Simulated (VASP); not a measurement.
# CdO (Monteponite): relaxed cell and zone-centre modes, part 2 of 2

What lattice and vibrations does CdO (Monteponite) have at one level of theory? The starting structure is a measured crystal structure from the Crystallography Open Database. All runs use LDA.

VASP 6.6.1.

So far. Step 2 (Relaxation): The relaxed cell holds 12.597 Å³ an atom, with a = 4.654 Å (-0.9 % against the database cell). Pressures at 0.985 and 1.015 times this volume, from two more relaxations that aren't shown, give a bulk modulus of 163.0 GPa. Step 3 (Modes of the relaxed cell): The zone-centre modes at 12.597 Å³ an atom are T1u 274.6 cm⁻¹.

## (4) Modes at 0.97 of that volume

Level of this step: LDA; plane waves and PAW (Cd, O) (VASP).

Shape and positions were first relaxed at this volume, in a run that isn't shown.

Contents of INCAR:

```
SYSTEM = CdO
PREC = Accurate
ENCUT = 560
EDIFF = 1E-08
NELM = 100
ISMEAR = 0
SIGMA = 0.05
LREAL = .FALSE.
ALGO = Normal
GGA = CA
NBANDS = 15
LORBIT = 11
LWAVE = .FALSE.
LCHARG = .FALSE.
KPAR = 4
IBRION = 8
ISIF = 2
```

Contents of POSCAR:

```
CdO
1.0
    0.0000000000      2.3032922818      2.3032922818
    2.3032922818      0.0000000000      2.3032922818
    2.3032922818      2.3032922818      0.0000000000
Cd O
1 1
Direct
    0.0000000000      0.0000000000      0.0000000000
    0.5000000000      0.5000000000      0.5000000000
```

Contents of KPOINTS:

```
Automatic mesh
0
Gamma
16 16 16
0 0 0
```

Potentials, in the order of the species: Cd and O (LDA family, release 64).

Run with:

```console
$ mpirun -np 4 vasp_std
```

Output:

```text
[... set-up lines as in an earlier step ...]
 entering main loop
       N       E                     dE             d eps       ncg     rms          rms(c)
DAV:   1     0.119784973409E+03    0.11978E+03   -0.11054E+04  4630   0.132E+03
DAV:   2    -0.742155588430E+01   -0.12721E+03   -0.11632E+03  4973   0.313E+02
DAV:   3    -0.110006515485E+02   -0.35791E+01   -0.35721E+01  5134   0.583E+01
DAV:   4    -0.110097377927E+02   -0.90862E-02   -0.90861E-02  5386   0.288E+00
[...]
DAV:  12    -0.932731824506E+01    0.13779E-05   -0.46805E-06  4804   0.274E-02    0.309E-03
DAV:  13    -0.932731825058E+01   -0.55195E-08   -0.32312E-07  5141   0.534E-03    0.157E-03
DAV:  14    -0.932731824977E+01    0.80513E-09   -0.48920E-09  3351   0.115E-03
   1 F= -.93273182E+01 E0= -.93272857E+01  d E =-.650647E-04
 Linear response reoptimize wavefunctions to high precision
DAV:   1    -0.932731824915E+01    0.62573E-09   -0.45901E-10  3316   0.225E-04
DAV:   2    -0.932731824917E+01   -0.19327E-10   -0.43386E-11  2672   0.760E-05
 Linear response DOF=           2
 Linear response progress:
[...]
RMM:  10    -0.424900765248E+00    0.11647E-06   -0.26002E-09 17985   0.578E-05    0.726E-06
RMM:  11    -0.424900775272E+00   -0.10024E-07   -0.21649E-09 17728   0.353E-05    0.904E-07
RMM:  12    -0.424900776376E+00   -0.11039E-08   -0.22754E-09 14227   0.290E-05    0.865E-08
 first order change of Fermi-energy  -0.47117E-03
 force on displaced ion       1 direction 1 :  -4.665   0.000   0.000
 Linear response progress:
  Degree of freedom:   2/  2
       N       E                     dE             d eps       ncg     rms          rms(c)
RMM:   1    -0.353166274204E+00   -0.35317E+00    0.34107E-01 20644   0.364E+00
RMM:   2    -0.351059054848E+00    0.21072E-02   -0.22349E-03 15858   0.443E-01    0.980E-02
RMM:   3    -0.351931948114E+00   -0.87289E-03   -0.19770E-04 15516   0.980E-02    0.527E-02
RMM:   4    -0.353042526645E+00   -0.11106E-02   -0.17620E-04 15547   0.918E-02    0.131E-02
[...]
RMM:   9    -0.353037313468E+00    0.24262E-06   -0.22646E-09 17416   0.854E-05    0.200E-05
RMM:  10    -0.353037200819E+00    0.11265E-06   -0.22158E-09 17192   0.388E-05    0.417E-06
RMM:  11    -0.353037206206E+00   -0.53870E-08   -0.25153E-09 14243   0.268E-05    0.212E-07
 first order change of Fermi-energy   0.18125E-02
 force on displaced ion       2 direction 1 :  -4.677   0.000   0.000
 Linear response finished
```

Wall time 4.1 min (4 MPI ranks of AMD EPYC 7R13 (Zen 3), shared host); peak memory 1.6 GiB; 16 min of CPU time.

Parts of OUTCAR (step 4):

```text
  Total        0.8126562      0.8126562      0.8126562     -0.0000000      0.0000000     -0.0000000
  in kB       53.2770664     53.2770664     53.2770664     -0.0000000      0.0000000     -0.0000000
  external PRESSURE =      53.2770664 kB  Pullay stress =       0.0000000 kB

 POSITION                                       TOTAL-FORCE (eV/Angst)
 -----------------------------------------------------------------------------------
      0.00000      0.00000      0.00000         0.000000     -0.000000     -0.000000
      2.30329      2.30329      2.30329        -0.000000      0.000000      0.000000
 -----------------------------------------------------------------------------------
    total drift:                                0.000000      0.000000      0.000000

[... 1 part as in an earlier step ...]

[... 1 further part left out ...]
```

The zone-centre modes at 12.219 Å³ an atom are T1u 301.3 cm⁻¹.

## (5) Modes at 1.03 of that volume

Shape and positions were first relaxed at this volume, in a run that isn't shown.

INCAR is that of step 4.

Contents of POSCAR:

```
CdO
1.0
    0.0000000000      2.3498359790      2.3498359790
    2.3498359790      0.0000000000      2.3498359790
    2.3498359790      2.3498359790      0.0000000000
Cd O
1 1
Direct
    0.0000000000      0.0000000000      0.0000000000
    0.5000000000      0.5000000000      0.5000000000
```

KPOINTS is that of step 4.

Run with:

```console
$ mpirun -np 4 vasp_std
```

Output:

```text
[... set-up lines as in an earlier step ...]
 entering main loop
       N       E                     dE             d eps       ncg     rms          rms(c)
DAV:   1     0.122498861227E+03    0.12250E+03   -0.11010E+04  4510   0.131E+03
DAV:   2    -0.712208414837E+01   -0.12962E+03   -0.11883E+03  4938   0.314E+02
DAV:   3    -0.110086312450E+02   -0.38865E+01   -0.38778E+01  5253   0.596E+01
DAV:   4    -0.110188741603E+02   -0.10243E-01   -0.10243E-01  5351   0.304E+00
[...]
DAV:  12    -0.933087212776E+01    0.23170E-05   -0.75996E-06  4901   0.337E-02    0.283E-03
DAV:  13    -0.933087214291E+01   -0.15152E-07   -0.37052E-07  5106   0.627E-03    0.778E-04
DAV:  14    -0.933087214081E+01    0.21032E-08   -0.16667E-08  4295   0.139E-03
   1 F= -.93308721E+01 E0= -.93307696E+01  d E =-.205103E-03
 Linear response reoptimize wavefunctions to high precision
DAV:   1    -0.933087214000E+01    0.80627E-09   -0.62242E-10  3127   0.253E-04
DAV:   2    -0.933087213997E+01    0.29786E-10   -0.35471E-11  2665   0.565E-05
 Linear response DOF=           2
 Linear response progress:
[...]
RMM:  10    -0.425896284875E+00    0.11699E-06    0.17989E-10 17887   0.495E-05    0.772E-06
RMM:  11    -0.425896296198E+00   -0.11323E-07    0.57233E-10 17541   0.296E-05    0.111E-06
RMM:  12    -0.425896298223E+00   -0.20247E-08    0.12916E-09 14346   0.234E-05    0.165E-07
 first order change of Fermi-energy  -0.41867E-03
 force on displaced ion       1 direction 1 :  -3.221   0.000   0.000
 Linear response progress:
  Degree of freedom:   2/  2
       N       E                     dE             d eps       ncg     rms          rms(c)
RMM:   1    -0.353616462082E+00   -0.35362E+00    0.32987E-01 20571   0.356E+00
RMM:   2    -0.351518999178E+00    0.20975E-02   -0.21185E-03 15737   0.423E-01    0.914E-02
RMM:   3    -0.352318069406E+00   -0.79907E-03   -0.18054E-04 15660   0.925E-02    0.499E-02
RMM:   4    -0.353351054427E+00   -0.10330E-02   -0.16182E-04 15556   0.868E-02    0.123E-02
[...]
RMM:   9    -0.353333919913E+00    0.30866E-06   -0.59485E-10 17289   0.652E-05    0.107E-05
RMM:  10    -0.353333831873E+00    0.88040E-07    0.73950E-10 17006   0.319E-05    0.356E-06
RMM:  11    -0.353333840066E+00   -0.81931E-08    0.46073E-10 14156   0.248E-05    0.780E-07
 first order change of Fermi-energy   0.17354E-02
 force on displaced ion       2 direction 1 :  -3.210   0.000   0.000
 Linear response finished
```

It took 4.2 min on 4 MPI ranks; peak memory 1.6 GiB; 17 min of CPU time.

From OUTCAR (step 5):

```text
  Total       -0.7253345     -0.7253345     -0.7253345      0.0000000      0.0000000     -0.0000000
  in kB      -44.7822873    -44.7822873    -44.7822873      0.0000000      0.0000000     -0.0000000
  external PRESSURE =     -44.7822873 kB  Pullay stress =       0.0000000 kB

 POSITION                                       TOTAL-FORCE (eV/Angst)
 -----------------------------------------------------------------------------------
      0.00000      0.00000      0.00000        -0.000000      0.000000      0.000000
      2.34984      2.34984      2.34984         0.000000     -0.000000     -0.000000
 -----------------------------------------------------------------------------------
    total drift:                                0.000000      0.000000      0.000000

[... 1 part as in an earlier step ...]

[... 1 further part left out ...]
```

The zone-centre modes at 12.975 Å³ an atom are T1u 249.7 cm⁻¹.

## (6) The runs compared

```
                         run  volume (Å³/atom)    T1u  core minutes
                  relaxation            12.597      -          1.23
   modes of the relaxed cell            12.597  274.6          16.1
modes at 0.97 of that volume            12.219  301.3          16.3
modes at 1.03 of that volume            12.975  249.7          16.9
```

Modes are in cm⁻¹, degenerate ones as one, matched by symmetry and order. A number in brackets counts the listed modes of one symmetry from the lowest. The symmetry labels come from an automatic analysis and can be wrong where levels nearly coincide. Core minutes are wall time times ranks of the run shown, on a shared host.

## (7) Summary of results

```
relaxed volume                : 12.60 Å³/atom
bulk modulus from two volumes : 163 GPa
mode T1u                      : 274.6 cm⁻¹
Grüneisen parameter of T1u    : 3.13
```

What this shows: At the LDA level CdO (Monteponite) relaxes to 12.60 Å³ an atom. The mode Grüneisen parameters, from the cells at 0.97 and 1.03 of the volume, come to 3.13 (T1u). At a gap this small, or none, the modes can hang strongly on the k mesh, which isn't tested here. The frequencies are harmonic; if the crystal really has a gap, the splitting of its polar modes by their long-range field is missing too. All values are for a static lattice. Further runs on this material are not shown.

[Lines on the potential files, build, host, timing and source positions are cut from VASP's logs without a mark.]

[Logs are printed without paths, hosts, clocks, repeated set-up lines and the standing remarks that a program may print on its own settings, such as how far it seeks lower states.]

[Hosts, paths, dates, database ids (printed as entryN), source tags and the programs' standing remarks are cut or masked in the printed files.]
